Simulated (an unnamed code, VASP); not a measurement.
**Cross-check of InSe between VASP and the unnamed code**

Aim: how closely do two programs agree when they are given the same cell, functional and k mesh? The structure shown is the start of the unnamed-code relaxation below; VASP solves that cell, so the two are compared at the walk's first step.

Method: plane waves, with VASP 6.6.1 beside it; LDA, in the unnamed code.

## (1) Starting point

The structure is trigonal, space group R3m (No. 160). The conventional cell has a = 3.908 Å, b = 3.908 Å, c = 23.697 Å, α = 90.00°, β = 90.00°, γ = 120.00°. Nearest to Se lie 3 In at 2.59 Å. Se has 3 In at 2.59 Å nearest. Nearest to In lie 3 Se at 2.59 Å and 1 In at 2.70 Å. In has 3 Se at 2.59 Å and 1 In at 2.70 Å nearest. Farther neighbours and most contacts between anions are not listed.

## (2) the unnamed code: relaxation, LDA

The unnamed code runs on its PAW soft_1 files.

The two programs are compared at the cell with which this relaxation starts, whose forces are those of its first step.

Contents of input.yaml:

```yaml
crystal:
  lattice:
    - [1.9539550175, 1.1281164553, 7.8990906215]
    - [-1.9539550175, 1.1281164553, 7.8990906215]
    - [0.0, -2.2562329107, 7.8990906215]
  atoms:
    - { symbol: Se, position: [0.3882248445, 0.3882248445, 0.3882248445] }
    - { symbol: Se, position: [0.1671908823, 0.1671908823, 0.1671908823] }
    - { symbol: In, position: [1.0012908659, 0.0012908659, 0.0012908659] }
    - { symbol: In, position: [0.8872934072, 0.8872934072, 0.8872934072] }
kpoints:
  mp_grid: { grid: [12, 12, 12] }
hamiltonian:
  xc: lda
  pseudopotentials: { kind: paw, paw: { folder: soft_1 }, xc_functional: pbe }
scf:
  occupations: { method: gaussian, width: 0.01 }
output:
  forces: true
  stress: true
  eigenvalues: true
relax:
  adjacent_minimum: "off"
  f_tol: 0.001
  max_steps: 60
  cell: { stress_tol: 0.01, fix: [volume] }
```

On the command line:

```console
dft run input.yaml --threads 4 --pin off --max-ram 16384MiB --backend cpu --events-out ev --progress --plain --runs-dir out
```

Numbers of over 12 decimals in the logs are rounded to 6 here.

What it wrote:

```text
basis.fft_grid_basis auto: the FFT boxes are laid along the combinations [[1, 0, -1], [0, 1, -1], [0, 0, 1]] of the cell's own vectors, 3.908, 3.908 and 8.215 Å long. The dense box has 27×27×60 points. Along the cell's own vectors, as sized, it would have 60×60×60, 4.94 times as many. Of the 6 symmetry operations that the crystal satisfies within crystal.symmetry.tolerance (time reversal apart; of a slab, those that  [...]
Engine: dft, x86_64-unknown-linux-gnu
Pseudopotentials: kind: paw
Pseudopotential: Se, paw, valence charge 16, recommended cutoff 420 eV (normal), soft_1/Se.paw
Pseudopotential: In, paw, valence charge 13, recommended cutoff 420 eV (normal), soft_1/In.paw
Functional definition: SPW92
  exchange = slater_x
  correlation = pw_c
Crystal: 4 atoms, lattice volume = 104.471 Å³
Basis set: ecut = 420 eV, 2049 PW (Γ), FFT grids on a1−a3, a2−a3, a3
Bands: 35, of which v1, the nominal top of the filled ones, is band 29 counted from 1 (28 counted from 0)
Symmetry: 6 space group operations
Space group: R3m (ITA 160), of the structure as read, at distance tolerance 4.7e-5 Å
k-points: 189 of 1728 (time reversal used)
Non-local potential: Se, projectors of the file, l = 0: 2, l = 1: 2, l = 2: 3, l = 3: 1
Non-local potential: In, projectors of the file, l = 0: 2, l = 1: 2, l = 2: 2, l = 3: 1
PAW form: soft (Blöchl's): semilocal exchange-correlation on the pseudo side does not see the compensation charge
PAW frozen core: Se, regenerated for the run's functional, and the local potential with it (the file was generated under x = pbe(κ = 0.804, μ = 0.219515), c = pbe(β = 0.066725))
PAW frozen core: In, regenerated for the run's functional, and the local potential with it (the file was generated under x = pbe(κ = 0.804, μ = 0.219515), c = pbe(β = 0.066725))
PAW one-centre angular grid: Se, 590 points (default); XC on 64 Gauss nodes
PAW one-centre angular grid: In, 590 points (default); XC on 64 Gauss nodes
Initial density: superposition of atomic densities (chi_scale 0.1, normalization cell, long waves kept (reshape's long-wave potential 0.60 eV rms))
Initial wavefunctions: pseudopotential atomic-orbital guess
Functional: x = slater, c = lda
SCF iter   1: F=—  HF=-21685.659314 eV  |F-HF|=—  |Δ(HF+E_count)|=         —  Δρ=5.16e-2  dr2=1.55e1  ethr=3.10e-3  ⟨swp⟩=6.7  Hψ=29207  notcnv=0
preconditioner: auto → Resta (q_TF=auto, 2.473 Å⁻¹)  ε∞=3.3  [insulator: Δε(μ)=0.115 eV  Ē_g=14.794 eV  σ=0.010 eV  W_gap=1.00  n_scr=30 (ndim 8)  ℏωp=22.4 eV  f_vac=0.008  D(μ)=0.00/eV (n_scr^D=0)  ε∞_Penn≈3.3]
SCF iter   2: F=—  HF=-21683.035879 eV  |F-HF|=—  |Δ(HF+E_count)|=    2.62e0  Δρ=1.82e-2  dr2=7.44e-1  ethr=3.10e-3  ⟨swp⟩=3.7  Hψ=13709  notcnv=0  defer=224
SCF iter   3: F=—  HF=-21682.839295 eV  |F-HF|=—  |Δ(HF+E_count)|=   1.97e-1  Δρ=6.92e-3  dr2=5.14e-2  ethr=1.28e-3  ⟨swp⟩=2.9  Hψ=9455  notcnv=0  defer=223
SCF iter   4: F=—  HF=-21682.822115 eV  |F-HF|=—  |Δ(HF+E_count)|=   1.72e-2  Δρ=1.14e-3  dr2=3.46e-3  ethr=8.86e-5  ⟨swp⟩=3.0  Hψ=13205  notcnv=0  defer=223
SCF iter   5: F=—  HF=-21682.820415 eV  |F-HF|=—  |Δ(HF+E_count)|=   1.70e-3  Δρ=5.49e-4  dr2=6.65e-4  ethr=5.96e-6  ⟨swp⟩=2.0  Hψ=12784  notcnv=0  defer=223
SCF iter   6: F=—  HF=-21682.820381 eV  |F-HF|=—  |Δ(HF+E_count)|=   3.36e-5  Δρ=1.20e-4  dr2=2.68e-5  ethr=1.15e-6  ⟨swp⟩=2.0  Hψ=8255  notcnv=0  defer=223
SCF iter   7: F=—  HF=-21682.820385 eV  |F-HF|=—  |Δ(HF+E_count)|=   3.58e-6  Δρ=3.86e-5  dr2=1.48e-6  ethr=4.63e-8  ⟨swp⟩=2.0  Hψ=11684  notcnv=0  defer=223
SCF iter   8: F=—  HF=-21682.820384 eV  |F-HF|=—  |Δ(HF+E_count)|=   3.42e-7  Δρ=1.07e-5  dr2=2.28e-7  ethr=2.55e-9  ⟨swp⟩=2.0  Hψ=11504  notcnv=0  defer=223
SCF iter   9: F=-21682.820384 eV  HF=-21682.820384 eV  |F-HF|=3.39e-9  |Δ(HF+E_count)|=   6.54e-8  Δρ=2.97e-6  dr2=1.08e-8  ethr=1.72e-10  ⟨swp⟩=11.3  Hψ=32825  notcnv=0
SCF 1 converged in 9 iterations: F = -21682.820384 eV  dr2 = 1.08e-8
  greatest PAW one-centre occupation: 1.000 electrons in one spin orbital (limit 2), on the Se atom at site 1 (counted from 0), in its partial waves of l = 2
relax step   1: F+E_penalty+E_count = -21682.82038423 eV  Δ(F+E_penalty+E_count) = +0.000e0 eV  max|allowed force component| = 1.602e-1 eV/Å  Δτ_max = 0.0000 Å  P = +2.867 GPa  Ω = 104.471 Å³  fix = [volume]  reactions: volume +2.867 GPa  (9 SCF iters, dr2 threshold 1.00e-7 eV, accepted)
[...]
relax step   3: F+E_penalty+E_count = -21682.82372613 eV  Δ(F+E_penalty+E_count) = -3.342e-3 eV  max|allowed force component| = 1.610e-2 eV/Å  Δτ_max = 0.0243 Å  P = +2.387 GPa  Ω = 104.471 Å³  energy of the carried Pulay correction = +8.399e-18 eV  fix = [volume]  reactions: volume +2.387 GPa  (11 SCF iters, accepted)
[...]
relax step   4: F+E_penalty+E_count = -21682.82374317 eV  Δ(F+E_penalty+E_count) = -1.704e-5 eV  max|allowed force component| = 5.318e-3 eV/Å  Δτ_max = 0.0002 Å  P = +2.381 GPa  Ω = 104.471 Å³  energy of the carried Pulay correction = -2.100e-18 eV  fix = [volume]  reactions: volume +2.381 GPa  (3 SCF iters, dr2 threshold 1.62e-8 eV, accepted)
[...]
relax step   5: F+E_penalty+E_count = -21682.82374527 eV  Δ(F+E_penalty+E_count) = -2.103e-6 eV  max|allowed force component| = 7.811e-5 eV/Å  Δτ_max = 0.0002 Å  P = +2.380 GPa  Ω = 104.471 Å³  fix = [volume]  reactions: volume +2.380 GPa  (4 SCF iters, dr2 threshold 1.77e-9 eV, accepted)
[...]
relax step   6: F+E_penalty+E_count = -21682.82374348 eV  Δ(F+E_penalty+E_count) = +1.789e-6 eV  max|allowed force component| = 6.147e-5 eV/Å  Δτ_max = 0.0000 Å  P = +2.380 GPa  Ω = 104.471 Å³  fix = [volume]  reactions: volume +2.380 GPa  stress off target by 7.27e-4 GPa on what of the cell is left free  SCF on the basis re-selected at this cell (its energy is not comparable with the rows above)  (6 SCF iters)
basis re-selected at this cell: Δ(F+E_penalty+E_count) = +1.789e-6 eV, ΔP = -0.000 GPa vs the last step (what re-selecting the basis moved, of the pressure what is left beyond the Pulay correction that the steps carried, after the strain that the cell walked since its last selection, with what the two solves' SCF thresholds leave and, on support functions, any second-order correction that the steps lacked; it is no m [...]
SCF converged after 6 iterations
Free energy (F): -21682.823743 eV
Harris-Foulkes:  -21682.823743 eV  (|F-HF|=7.28e-12)
Internal energy: -21682.823743 eV  (E = F + TS)
E sigma→0 (E₀):  -21682.823743 eV
Fermi energy:    8.588924 eV
--- Per-component energies (eV) ---
  E_band       = -864.237967
  E_kinetic    = 664.990068
  E_local      = -7847.579496  (includes V_loc(G=0)·N_el)
  E_nonlocal   = -40.142627
  E_hartree    = 3834.452444
  E_xc         = -455.027378
  E_vxc        = -364.082140  (∫ρ·V_xc dr)
  E_paw        = -12230.453006  (= ΣΔE_a)
  E_vpaw       = -946.328109  (= ΣTr[D̂ρ^β])
  E_aug_tail   = -0.000563  (compensation charges beyond the density's cutoff)
  E_ewald      = -5614.066975
  E_core_change = 5.003789  (= ΣΔE_core)
  E_smearing   = -0.000000  (= −TS)
  E_closure    = 0.000000  (closes the sum)
  Σ components = -21682.823743   (vs F -21682.823743, Δ=0.00e0)
--- Forces (eV/Å), atoms counted from 1 ---
  atom   1  Se     0.00000000     0.00000000    -0.00000885
  atom   2  Se    -0.00000000     0.00000000    -0.00004925
  atom   3  In     0.00000000    -0.00000000     0.00006147
  atom   4  In     0.00000000    -0.00000000    -0.00000339
  max |Σ_I F_I| component: 2.48e-8 eV/Å
--- Stress (GPa, compression-positive) ---
        2.379960       0.000000       0.000000
        0.000000       2.379960      -0.000000
        0.000000      -0.000000       2.381050
  P = ⅓ Tr σ = 2.3803 GPa (23.803 kbar)
--- Band table (eV; the first three rows and the last of 189) ---
  k-point 0: bands = [... 25 lower, 6.8780, 6.8780, 7.1942, 7.1942, 10.4439, 10.5873, 12.7275, 12.7275, ... 2 higher]
  k-point 1: bands = [... 25 lower, 6.7469, 6.7649, 7.0989, 7.1211, 10.6123, 10.9426, 12.2879, 12.7940, ... 2 higher]
  k-point 2: bands = [... 25 lower, 6.4977, 6.5264, 6.9129, 7.1855, 10.6680, 11.0571, 12.1566, 12.7466, ... 2 higher]
  k-point 188: bands = [... 25 lower, 6.8016, 7.2873, 7.2873, 8.4182, 8.7597, 10.6481, 12.5567, 12.5567, ... 2 higher]
--- Relaxed structure (5 steps of the walk, 4 accepted, 1 SCFs on fresh bases) ---
  F+E_penalty+E_count = -21682.82374348 eV   max|allowed force component| = 6.147e-5 eV/Å   (the final SCF, on the basis selected at the relaxed cell)
  cell:  # Å, volume = 104.4713 Å³
    - [1.956075, 1.129340, 7.881977]
    - [-1.956075, 1.129340, 7.881977]
    - [-1.8099365597267438e-19, -2.258681, 7.881977]
  atoms:
    - { symbol: Se, position: [0.389259, 0.389259, 0.389259] }
    - { symbol: Se, position: [0.166187, 0.166187, 0.166187] }
    - { symbol: In, position: [1.001525, 0.0015253, 0.0015253] }
    - { symbol: In, position: [0.887029, 0.887029, 0.887029] }
```

It took 25 s on 4 threads of AMD EPYC 9R45 (Zen 5), shared host; peak memory 0.84 GiB.

## (3) VASP: single point, LDA, start cell, pair 1

The same cell, functional (in two slightly different forms), mesh and smearing now go to VASP, with its own data sets.

Lines of VASP's logs that name or quote its potential files are left out.

Contents of INCAR:

```
SYSTEM = InSe
PREC = Accurate
ENCUT = 400
EDIFF = 1E-06
NELM = 120
ISMEAR = 0
SIGMA = 0.01
LREAL = .FALSE.
ALGO = Normal
GGA = CA
NBANDS = 25
LORBIT = 11
LWAVE = .FALSE.
LCHARG = .FALSE.
ISIF = 2
LASPH = .TRUE.
GGA_COMPAT = .FALSE.
EFERMI = MIDGAP
KPAR = 2
```

Contents of POSCAR:

```
InSe
1.0
    1.9539550000      1.1281160000      7.8990910000
   -1.9539550000      1.1281160000      7.8990910000
    0.0000000000     -2.2562330000      7.8990910000
Se In
2 2
Direct
    0.3882248966      0.3882248966      0.3882247245
    0.1671909078      0.1671909078      0.1671908337
    0.0012908660      0.0012908660      0.0012908654
    0.8872934918      0.8872934918      0.8872930985
```

Contents of KPOINTS:

```
Automatic mesh
0
Gamma
12 12 12
0 0 0
```

Potentials, in the order of the species: Se and In_d (LDA family, release 64).

On the command line:

```console
mpirun -np 2 vasp_std
```

What it wrote:

```text
[banner, memory and clock lines left out]
running    2 mpi-ranks, on    1 nodes
 distrk:  each k-point on    1 cores,    2 groups
 distr:  one band on    1 cores,    1 groups

 POSCAR found type information on POSCAR SeIn
 POSCAR found :  2 types and       4 ions
 LDA part: xc-table for (Slater(with rela. corr.)+CA(PZ))
 , standard interpolation
 POSCAR, INCAR and KPOINTS ok, starting setup
 FFT: planning ... GRIDC
 FFT: planning ... GRID_SOFT
 FFT: planning ... GRID
 WAVECAR not read
 entering main loop
       N       E                     dE             d eps       ncg     rms          rms(c)
DAV:   1     0.309780258502E+03    0.30978E+03   -0.15268E+04  9458   0.146E+03
DAV:   2     0.171854323475E+02   -0.29259E+03   -0.28655E+03  9683   0.371E+02
DAV:   3    -0.158181628327E+02   -0.33004E+02   -0.32489E+02 12302   0.142E+02
DAV:   4    -0.170560186251E+02   -0.12379E+01   -0.12359E+01 10872   0.295E+01
DAV:   5    -0.171135261632E+02   -0.57508E-01   -0.57502E-01 15364   0.575E+00    0.772E+00
DAV:   6    -0.166720025040E+02    0.44152E+00   -0.89428E-01 12878   0.158E+01    0.469E+00
DAV:   7    -0.166226005971E+02    0.49402E-01   -0.35976E-01 13097   0.466E+00    0.106E+00
DAV:   8    -0.166176835658E+02    0.49170E-02   -0.31579E-02 14429   0.212E+00    0.654E-01
DAV:   9    -0.166168565562E+02    0.82701E-03   -0.45503E-03 10869   0.389E-01    0.152E-01
DAV:  10    -0.166168497688E+02    0.67874E-05   -0.29476E-04 14904   0.164E-01    0.824E-02
DAV:  11    -0.166168614814E+02   -0.11713E-04   -0.78966E-05 12492   0.907E-02    0.196E-02
DAV:  12    -0.166168575370E+02    0.39444E-05   -0.12375E-05 13674   0.368E-02    0.153E-02
DAV:  13    -0.166168578541E+02   -0.31711E-06   -0.17985E-06  7712   0.857E-03
   1 F= -.16616858E+02 E0= -.16616858E+02  d E =-.165876-131
```

Hardware: 2 MPI ranks of Intel Xeon Platinum 8488C (Sapphire Rapids), shared host.

From OUTCAR (step 3):

```text
ion  position               nearest neighbor table
   1  0.388  0.388  0.388-   3 2.59   3 2.59   3 2.59
   2  0.167  0.167  0.167-   4 2.59   4 2.59   4 2.59
   3  0.001  0.001  0.001-   1 2.59   1 2.59   1 2.59   4 2.70
   4  0.887  0.887  0.887-   2 2.59   2 2.59   2 2.59   3 2.70

  LATTYP: Found a trigonal (rhomboedric) cell.
 ALAT       =     8.2149999682
 COS(alpha) =     0.8868527563

 Subroutine GETGRP returns: Found  6 space group operations
 (whereof  6 operations were pure point group operations)

The static configuration has the point symmetry C_3v.

 Found    189 irreducible k-points:

   k-points           NKPTS =    189   k-points in BZ     NKDIM =    189   number of bands    NBANDS=     25

   dimension x,y,z NGX =    54 NGY =   54 NGZ =   54
   dimension x,y,z NGXF=   108 NGYF=  108 NGZF=  108

   ENCUT  =  400.0 eV  29.40 Ry    5.42 a.u.  13.40 13.40 13.40*2*pi/ulx,y,z

   NELECT =      38.0000    total number of electrons

 k-points in reciprocal lattice and weights: Automatic mesh
   0.00000000  0.00000000  0.00000000       0.001
   0.08333333 -0.00000000 -0.00000000       0.003
   0.16666667 -0.00000000  0.00000000       0.003
   0.25000000  0.00000000  0.00000000       0.003
   0.33333333 -0.00000000  0.00000000       0.003
   0.41666667  0.00000000  0.00000000       0.003
   0.50000000  0.00000000  0.00000000       0.002
   0.08333333  0.08333333 -0.00000000       0.003
   0.16666667  0.08333333  0.00000000       0.007
[...]
-0.41666667  0.50000000  0.41666667       0.003
   0.50000000  0.50000000  0.50000000       0.001

 average (electrostatic) potential at core
       1 -59.3071       2 -59.3072       3 -95.6208       4 -95.6163

 E-fermi :   5.4076

 k-point     1 :       0.0000    0.0000    0.0000
  band No.  band energies     occupation
    ...
     15       3.2272      2.00000
     16       3.6566      2.00000
     17       3.6566      2.00000
     18       3.9301      2.00000
     19       3.9302      2.00000
     20       7.1950      0.00000
     21       7.3248      0.00000
     22       9.4863      0.00000
     23       9.4863      0.00000
     24      10.1117      0.00000
    ...

 k-point     2 :       0.0833   -0.0000   -0.0000
  band No.  band energies     occupation
    ...
     15       2.9493      2.00000
     16       3.5108      2.00000
     17       3.5432      2.00000
     18       3.8537      2.00000
     19       3.8572      2.00000
     20       7.3601      0.00000
     21       7.7174      0.00000
     22       9.0556      0.00000
     23       9.5602      0.00000
     24      10.0639      0.00000
    ...

 k-point     3 :       0.1667   -0.0000    0.0000
  band No.  band energies     occupation
    ...
     15       2.1079      2.00000
     16       3.2749      2.00000
     17       3.2793      2.00000
     18       3.6380      2.00000
     19       3.9547      2.00000
     20       7.4765      0.00000
     21       7.8272      0.00000
     22       8.9470      0.00000
     23       9.5307      0.00000
     24       9.7363      0.00000
    ...

  Total        1.9720569      1.9720565      1.9999092      0.0000000     -0.0000001      0.0000000
  in kB       30.2435807     30.2435747     30.6707261      0.0000000     -0.0000013      0.0000000
  external PRESSURE =      30.3859605 kB  Pullay stress =       0.0000000 kB

  energy-cutoff  :      400.00
  volume of cell :      104.47
      direct lattice vectors                 reciprocal lattice vectors
     1.953955000  1.128116000  7.899091000     0.255891256  0.147738900  0.042198955
    -1.953955000  1.128116000  7.899091000    -0.255891256  0.147738900  0.042198955
     0.000000000 -2.256233000  7.899091000     0.000000000 -0.295477801  0.042198936

 POSITION                                       TOTAL-FORCE (eV/Angst)
 -----------------------------------------------------------------------------------
      0.00000      0.00000      9.19987         0.000000     -0.000000      0.192006
      0.00000     -0.00000      3.96197         0.000000      0.000000     -0.189478
      0.00000      0.00000      0.03059         0.000000      0.000000     -0.096527
      0.00000      0.00000     21.02643         0.000000     -0.000000      0.093999
 -----------------------------------------------------------------------------------
    total drift:                               -0.000000     -0.000570      0.000456

  FREE ENERGIE OF THE ION-ELECTRON SYSTEM (eV)
  ---------------------------------------------------
  free  energy   TOTEN  =       -16.6168578541 eV

  energy  without entropy=      -16.6168578541  energy(sigma->0) =      -16.61685785

 total charge
# of ion       s       p       d       tot
------------------------------------------
    1        1.481   2.353   0.030   3.864
    2        1.480   2.355   0.031   3.866
    3        0.878   0.745   9.890  11.513
    4        0.878   0.749   9.890  11.517
--------------------------------------------------
tot          4.717   6.203  19.840  30.760

[... 3 further parts left out ...]
```

The run ends at a pressure of 3.04 GPa, with forces up to 0.19 eV/Å.

## (4) Side by side

Known differences besides the potentials themselves: the two LDA forms differ slightly; the data sets hold 58 valence electrons in the unnamed code (on its PAW soft_1 files) and 38 in VASP; the cutoff is 420 eV in the unnamed code and 400 eV in VASP; VASP's log shows a relativistic correction to its local exchange, the unnamed code's none. Total energies have different zeros and are not compared.

Forces (eV/Å; atoms numbered as in POSCAR):

| atom | unnamed code x, y, z | VASP x, y, z |
| --- | --- | --- |
| Se1 | 0.000, 0.000, 0.160 | 0.000, 0.000, 0.192 |
| Se2 | 0.000, 0.000, -0.157 | 0.000, 0.000, -0.189 |
| In3 | 0.000, 0.000, -0.080 | 0.000, 0.000, -0.097 |
| In4 | 0.000, 0.000, 0.077 | 0.000, 0.000, 0.094 |

The forces differ by 15 meV/Å r.m.s., which is 17.0 % of the r.m.s. force of 0.087 eV/Å (both taken over all components).

## (5) the unnamed code: relaxation, LDA

The two programs are compared at the cell with which this relaxation starts, whose forces are those of its first step. The cell compared in this pair holds 106.69 Å³, against 104.47 Å³ for the pair before.

The structure compared here is the start of the unnamed-code relaxation; VASP solves that cell, so the two are compared at the walk's first step.

input.yaml, the sections that differ from step 2:

```yaml
crystal:
  lattice:
    - [1.9643931867, 1.1341429351, 7.9816514808]
    - [-1.9643931867, 1.1341429351, 7.9816514808]
    - [0.0, -2.2682858702, 7.9816514808]
  atoms:
    - { symbol: Se, position: [0.387094122, 0.387094122, 0.387094122] }
    - { symbol: Se, position: [0.168296068, 0.168296068, 0.168296068] }
    - { symbol: In, position: [1.0009643634, 0.0009643634, 0.0009643634] }
    - { symbol: In, position: [0.8876454466, 0.8876454466, 0.8876454466] }
# kpoints, hamiltonian, scf, output, relax: as in step 2
```

On the command line:

```console
dft run input.yaml --threads 4 --pin off --max-ram 16384MiB --backend cpu --events-out ev --progress --plain --runs-dir out
```

What it wrote:

```text
[...]
Crystal: 4 atoms, lattice volume = 106.694 Å³
Basis set: ecut = 420 eV, 2109 PW (Γ), FFT grids on a1−a3, a2−a3, a3
Bands: 35, of which v1, the nominal top of the filled ones, is band 29 counted from 1 (28 counted from 0)
Symmetry: 6 space group operations
[...]
k-points: 189 of 1728 (time reversal used)
[...]
cell:  # Å, volume = 106.6941 Å³
    - [1.967716, 1.136061, 7.954720]
    - [-1.967716, 1.136061, 7.954720]
    - [-2.8348091887477533e-19, -2.272122, 7.954720]
  atoms:
    - { symbol: Se, position: [0.388225, 0.388225, 0.388225] }
    - { symbol: Se, position: [0.167191, 0.167191, 0.167191] }
    - { symbol: In, position: [1.001291, 0.00129087, 0.00129087] }
    - { symbol: In, position: [0.887293, 0.887293, 0.887293] }
[key lines of the parts left out:]
SCF converged after 6 iterations
Free energy (F): -21682.850051 eV
Fermi energy:    8.270482 eV
P = ⅓ Tr σ = 1.4378 GPa (14.378 kbar)
```

Run time: 26 s. Hardware: 4 threads of AMD EPYC 9R45 (Zen 5), shared host; peak memory 0.86 GiB.

(Part 1 of 2 ends here.)

[Lines on the potential files, build, host, timing and source positions are cut from VASP's logs without a mark.]

[Logs are printed without paths, hosts, clocks, repeated set-up lines and the standing remarks that a program may print on its own settings, such as how far it seeks lower states.]

[Hosts, paths, dates, database ids (printed as entryN), source tags and the programs' standing remarks are cut or masked in the printed files.]

[VASP runs that did not converge can be left out without a line of their own.]
